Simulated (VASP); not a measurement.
# Sb2O3 (Fd-3m) in VASP: single point with PBEsol

Aim: the single point of Sb2O3 with PBEsol.

Program: VASP 6.6.1. These are calculated values, not measurements. Logs are shortened: lines on timing, memory, paths and dates and some standing lists are left out, and cuts for length are marked.

### Step 1. The cell of the first run

The structure is cubic, space group Fd-3m (No. 227). The conventional cell has a = 11.065 Å, b = 11.065 Å, c = 11.065 Å, α = 90.00°, β = 90.00°, γ = 90.00°. Sb (site symmetry 3m) has 3 O at 2.00 Å within 2.7 Å. O (site symmetry 2mm) has 2 Sb at 2.00 Å within 2.7 Å.

### Step 2. Single point, PBEsol

Input file INCAR:

```
PREC     = Accurate       # precision mode
ENCUT    = 600            # plane-wave cutoff, eV
EDIFF    = 1E-6           # SCF threshold, eV
ISMEAR   = 0              # smearing method
SIGMA    = 0.02           # smearing width, eV
LREAL    = False          # projectors in reciprocal space
LASPH    = True           # aspherical terms in the spheres
NELM     = 120            # most SCF steps
ALGO     = Normal         # electronic algorithm
ISIF     = 2              # what is computed and relaxed
LWAVE    = False          # write WAVECAR
LCHARG   = True           # write CHGCAR
GGA      = PS             # functional
LELF     = True           # ELF
LVHAR    = True         
NBANDS   = 72             # bands
GGA_COMPAT= False
```

Input file KPOINTS:

```
Automatic mesh
0
Gamma
  4 4 4
```

Input file POSCAR:

```
Sb2O3
1.0
    0.0000000000      5.5323254417      5.5323254417
    5.5323254417      0.0000000000      5.5323254417
    5.5323254417      5.5323254417      0.0000000000
Sb O
8 12
Direct
    0.8832430094      0.8832430094      0.8832430094
    0.8997290283      0.3667569906      0.3667569906
    0.8832430094      0.8832430094      0.3502709717
    0.3667569906      0.8997290283      0.3667569906
    0.3502709717      0.8832430094      0.8832430094
    0.3667569906      0.3667569906      0.3667569906
    0.8832430094      0.3502709717      0.8832430094
    0.3667569906      0.3667569906      0.8997290283
    0.8094973280      0.1905026720      0.1905026720
    0.4405026720      0.0594973280      0.4405026720
    0.1905026720      0.8094973280      0.8094973280
    0.0594973280      0.4405026720      0.0594973280
    0.1905026720      0.8094973280      0.1905026720
    0.4405026720      0.4405026720      0.0594973280
    0.8094973280      0.1905026720      0.8094973280
    0.0594973280      0.0594973280      0.4405026720
    0.4405026720      0.0594973280      0.0594973280
    0.1905026720      0.1905026720      0.8094973280
    0.0594973280      0.4405026720      0.4405026720
    0.8094973280      0.8094973280      0.1905026720
```

Potentials or basis: VASP PAW PBE potentials, release 64 (Sb, O).

Command:

```
> cat potpaw_PBE.64/Sb/POTCAR potpaw_PBE.64/O/POTCAR > POTCAR
> mpirun -np 1 vasp_std > vasp.out
```

OUTCAR:

```text
PREC = Accurate
   ENCUT = 600
   EDIFF = 1E-6
   ISMEAR = 0
   LREAL = False
   LASPH = True
   NELM = 120
   ISIF = 2
   GGA = PS

 ion  position               nearest neighbor table
   1  0.883  0.883  0.883-  11 2.00  15 2.00  20 2.00  16 2.85  17 2.85  12 2.85   3 3.65   5 3.65
                             7 3.65
   2  0.900  0.367  0.367-  19 2.00  16 2.00  12 2.00  15 2.85  20 2.85   9 2.85   4 3.65   6 3.65
                             8 3.65
   3  0.883  0.883  0.350-  20 2.00  13 2.00   9 2.00  19 2.85  10 2.85  16 2.85   1 3.65   5 3.65
                             7 3.65
   4  0.367  0.900  0.367-  10 2.00  16 2.00  17 2.00  11 2.85  20 2.85  13 2.85   2 3.65   6 3.65
                             8 3.65
   5  0.350  0.883  0.883-  11 2.00  13 2.00  18 2.00  14 2.85  10 2.85  17 2.85   1 3.65   3 3.65
                             7 3.65
   6  0.367  0.367  0.367-  10 2.00  14 2.00  19 2.00   9 2.85  18 2.85  13 2.85   2 3.65   4 3.65
                             8 3.65
   7  0.883  0.350  0.883-  15 2.00   9 2.00  18 2.00  14 2.85  19 2.85  12 2.85   1 3.65   3 3.65
                             5 3.65
   8  0.367  0.367  0.900-  14 2.00  12 2.00  17 2.00  15 2.85  11 2.85  18 2.85   2 3.65   4 3.65
                             6 3.65
   9  0.809  0.191  0.191-   3 2.00   7 2.00   6 2.85   2 2.85
  10  0.441  0.059  0.441-   4 2.00   6 2.00   5 2.85   3 2.85
  11  0.191  0.809  0.809-   5 2.00   1 2.00   4 2.85   8 2.85
  12  0.059  0.441  0.059-   2 2.00   8 2.00   1 2.85   7 2.85
  13  0.191  0.809  0.191-   3 2.00   5 2.00   6 2.85   4 2.85
  14  0.441  0.441  0.059-   8 2.00   6 2.00   7 2.85   5 2.85
  15  0.809  0.191  0.809-   7 2.00   1 2.00   2 2.85   8 2.85
  16  0.059  0.059  0.441-   2 2.00   4 2.00   1 2.85   3 2.85
  17  0.441  0.059  0.059-   4 2.00   8 2.00   1 2.85   5 2.85
  18  0.191  0.191  0.809-   5 2.00   7 2.00   6 2.85   8 2.85
  19  0.059  0.441  0.441-   2 2.00   6 2.00   3 2.85   7 2.85
  20  0.809  0.809  0.191-   3 2.00   1 2.00   2 2.85   4 2.85

  LATTYP: Found a face centered cubic cell.
 ALAT       =    11.0646508834

  Lattice vectors:

 A1 = (   0.0000000000,   5.5323254417,   5.5323254417)
 A2 = (   5.5323254417,   0.0000000000,   5.5323254417)
 A3 = (   5.5323254417,   5.5323254417,   0.0000000000)

Analysis of symmetry for initial positions (statically):
=====================================================================
 Subroutine PRICEL returns:
 Original cell was already a primitive cell.

 Routine SETGRP: Setting up the symmetry group for a
 face centered cubic supercell.

 Subroutine GETGRP returns: Found 48 space group operations
 (whereof 24 operations were pure point group operations)
[... 137 lines left out ...]
   EDIFF  = 0.1E-05   stopping-criterion for ELM
   LREAL  =      F    real-space projection
[... 7 lines left out ...]
   TEBEG  =    0.0;   TEEND  =   0.0 temperature during run
   PSTRESS=    0.0 pullay stress
   NELECT =     112.0000    total number of electrons
   NUPDOWN=      -1.0000    fix difference up-down
   EMIN   =  10.00;   EMAX   =-10.00  energy-range for DOS
   EFERMI =   0.00;   METHOD = LEGACY
   ISMEAR =     0;   SIGMA  =   0.02  broadening in eV -4-tet -1-fermi 0-gaus
   EFERMI_NEDOS =   21; number of points for ismear=-14 and -15
   IALGO  =     38    algorithm
   IMIX   =      4    mixing-type and parameters
     AMIX     =   0.40;   BMIX     =  1.00
     AMIX_MAG =   1.60;   BMIX_MAG =  1.00
  volume/ion in A,a.u.               =      16.93       114.27
  Fermi-wavevector in a.u.,A,eV,Ry     =   1.132130  2.139416 17.438849  1.281719
  Thomas-Fermi vector in A             =   2.268831
   LORBIT       =      0    0 simple, 1 ext, 2 COOP (PROOUT), +10 PAW based schemes
   GGA     = PS    functional components
   LHFCALC =     F    Hartree Fock is set to
   AEXX    =    0.0000 exact exchange contribution
   IVDW    =     0    specifies the selected vdW correction
   LEPSILON=     F    determine dielectric tensor
   LRPA    =     F    only Hartree local field effects (RPA)
 non-spin polarized calculation
 Gauss-broadening in eV      SIGMA  =   0.02
  energy-cutoff  :      600.00
  volume of cell :      338.65
 maximum number of plane-waves:     11346
 NGX is ok and might be reduce to    64
   NGX = 31   NGY = 31   NGZ = 31

 number of electron     111.9999982 magnetization

 Free energy of the ion-electron system (eV)
  ---------------------------------------------------
  ext. energy  EPLUGINS =         0.00000000
  ---------------------------------------------------
  free energy    TOTEN  =      -125.84462441 eV

  energy without entropy =     -125.84462441  energy(sigma->0) =     -125.84462441

 E-fermi :   4.1825     XC(G=0):  -9.8588

 val. band max:        4.0737977250   @ k =   0.5000   0.0000   0.0000
 cond. band min:       7.0205979736   @ k =   0.0000   0.0000   0.0000
 fundamental gap:      2.9468002486
 Fermi energy:         4.1824617329

 k-point     1 :       0.0000    0.0000    0.0000
  band No.  band energies     occupation
      1     -14.6366      2.00000
      2     -13.7601      2.00000
      3     -13.2963      2.00000
      4     -13.2963      2.00000
      5     -13.2963      2.00000
      6     -13.2630      2.00000
[... 557 lines left out ...]
     67       9.8371      0.00000
     68       9.8371      0.00000
 [bands above 68 left out]

------------------------ aborting loop because EDIFF is reached ----------------------------------------

  FORCE on cell =-STRESS in cart. coord.  units (eV):
  Direction    XX          YY          ZZ          XY          YZ          ZX
  --------------------------------------------------------------------------------------
  -------------------------------------------------------------------------------------
  Total        0.2848915      0.2848915      0.2848915      0.0000000     -0.0000000      0.0000000
  in kB        1.3478358      1.3478358      1.3478358      0.0000000     -0.0000000      0.0000000
  external PRESSURE =       1.3478358 kB  Pullay stress =       0.0000000 kB

 VOLUME and BASIS-vectors are now :
 -----------------------------------------------------------------------------
  energy-cutoff  :      600.00
  volume of cell :      338.65
      direct lattice vectors                 reciprocal lattice vectors
     0.000000000  5.532325442  5.532325442    -0.090377908  0.090377908  0.090377908
     5.532325442  0.000000000  5.532325442     0.090377908 -0.090377908  0.090377908
     5.532325442  5.532325442  0.000000000     0.090377908  0.090377908 -0.090377908

 POSITION                                       TOTAL-FORCE (eV/Angst)
 -----------------------------------------------------------------------------------
      9.77278      9.77278      9.77278        -0.091306     -0.091306     -0.091306
      4.05804      7.00661      7.00661         0.091306     -0.091306     -0.091306
      6.82420      6.82420      9.77278         0.091306      0.091306     -0.091306
      7.00661      4.05804      7.00661        -0.091306      0.091306     -0.091306
      9.77278      6.82420      6.82420        -0.091306      0.091306      0.091306
      4.05804      4.05804      4.05804         0.091306      0.091306      0.091306
[... 12 lines left out ...]
      4.87401      2.76616      2.76616         0.018262     -0.000000     -0.000000
      5.53233      5.53233      8.95681        -0.000000     -0.000000     -0.018262
 -----------------------------------------------------------------------------------
    total drift:                               -0.000002     -0.000002     -0.000003

  FREE ENERGIE OF THE ION-ELECTRON SYSTEM (eV)
  ---------------------------------------------------
  free  energy   TOTEN  =      -125.8446244056 eV

  energy  without entropy=     -125.8446244056  energy(sigma->0) =     -125.84462441
```

OSZICAR:

```text
N       E                     dE             d eps       ncg     rms          rms(c)
DAV:   1     0.102578837314E+04    0.10258E+04   -0.52710E+04  1152   0.154E+03
DAV:   2    -0.100524702453E+02   -0.10358E+04   -0.98795E+03  1448   0.307E+02
DAV:   3    -0.141712277134E+03   -0.13166E+03   -0.12999E+03  1328   0.128E+02
DAV:   4    -0.145950587575E+03   -0.42383E+01   -0.42133E+01  1448   0.229E+01
DAV:   5    -0.146069774384E+03   -0.11919E+00   -0.11910E+00  1440   0.391E+00    0.287E+01
DAV:   6    -0.126251288510E+03    0.19818E+02   -0.10768E+02  1288   0.379E+01    0.149E+01
DAV:   7    -0.126116208059E+03    0.13508E+00   -0.75254E+00  1304   0.986E+00    0.569E+00
DAV:   8    -0.125902226154E+03    0.21398E+00   -0.70197E-01  1352   0.341E+00    0.215E+00
DAV:   9    -0.125838889737E+03    0.63336E-01   -0.12800E-01  1368   0.157E+00    0.339E-01
DAV:  10    -0.125843372253E+03   -0.44825E-02   -0.16232E-02  1272   0.441E-01    0.130E-01
DAV:  11    -0.125844501059E+03   -0.11288E-02   -0.20754E-03  1304   0.149E-01    0.793E-02
DAV:  12    -0.125844601195E+03   -0.10014E-03   -0.51167E-04  1520   0.801E-02    0.385E-02
DAV:  13    -0.125844619258E+03   -0.18063E-04   -0.10056E-04  1328   0.381E-02    0.110E-02
DAV:  14    -0.125844623656E+03   -0.43983E-05   -0.13772E-05  1336   0.112E-02    0.522E-03
DAV:  15    -0.125844624406E+03   -0.74915E-06   -0.92156E-07   944   0.321E-03
   1 F= -.12584462E+03 E0= -.12584462E+03  d E =-.215583E-15
```

stdout:

```text
POSCAR found type information on POSCAR SbO
 POSCAR found :  2 types and      20 ions
 scaLAPACK will be used
 -----------------------------------------------------------------------------
|                                                                             |
|                                                                             |
|     You have a (more or less) 'large supercell' and for larger cells it     |
|     might be more efficient to use real-space projection operators.         |
|     Therefore, try LREAL= Auto in the INCAR file.                           |
|     Mind: For very accurate calculation, you might also keep the            |
|     reciprocal projection scheme (i.e. LREAL=.FALSE.).                      |
|                                                                             |
 -----------------------------------------------------------------------------

 -----------------------------------------------------------------------------
|                                                                             |
|                                                                             |
|     You enforced a specific xc type in the INCAR file but a different       |
|     I HOPE YOU KNOW WHAT YOU ARE DOING!                                     |
|                                                                             |
 -----------------------------------------------------------------------------

 LDA part: xc-table for (Slater+PW92), standard interpolation
 POSCAR, INCAR and KPOINTS ok, starting setup
 FFT: planning ... GRIDC
 FFT: planning ... GRID_SOFT
 FFT: planning ... GRID
 WAVECAR not read
 entering main loop
```

Run time: 14 min. Hardware: 1 thread of Intel Xeon 8259CL, shared host; peak memory 0.61 GiB.

Results:

| Item | Value |
| --- | --- |
| Free energy | -125.8446 eV |
| Pressure | 0.1 GPa |
| Largest force | 0.158 eV/Å |
| Band gap on the k mesh | 2.95 eV (least direct gap 3.19 eV) |

Forces on the atoms (eV/Å):
```
Sb  -0.091 -0.091 -0.091
Sb   0.091 -0.091 -0.091
Sb   0.091  0.091 -0.091
Sb  -0.091  0.091 -0.091
Sb  -0.091  0.091  0.091
Sb   0.091  0.091  0.091
Sb   0.091 -0.091  0.091
Sb  -0.091 -0.091  0.091
O    0.018  0.000  0.000
O    0.000  0.018  0.000
O   -0.018  0.000  0.000
O    0.000 -0.018  0.000
O    0.000  0.018  0.000
O    0.000  0.000  0.018
O    0.000 -0.018  0.000
O    0.000  0.000 -0.018
O   -0.018  0.000  0.000
O    0.000  0.000  0.018
O    0.018  0.000  0.000
O    0.000  0.000 -0.018
```

Caveat: the PAW data sets were made with another functional, which shifts forces and pressure a little; spin-orbit coupling is left out, which moves the levels of the heavy elements.
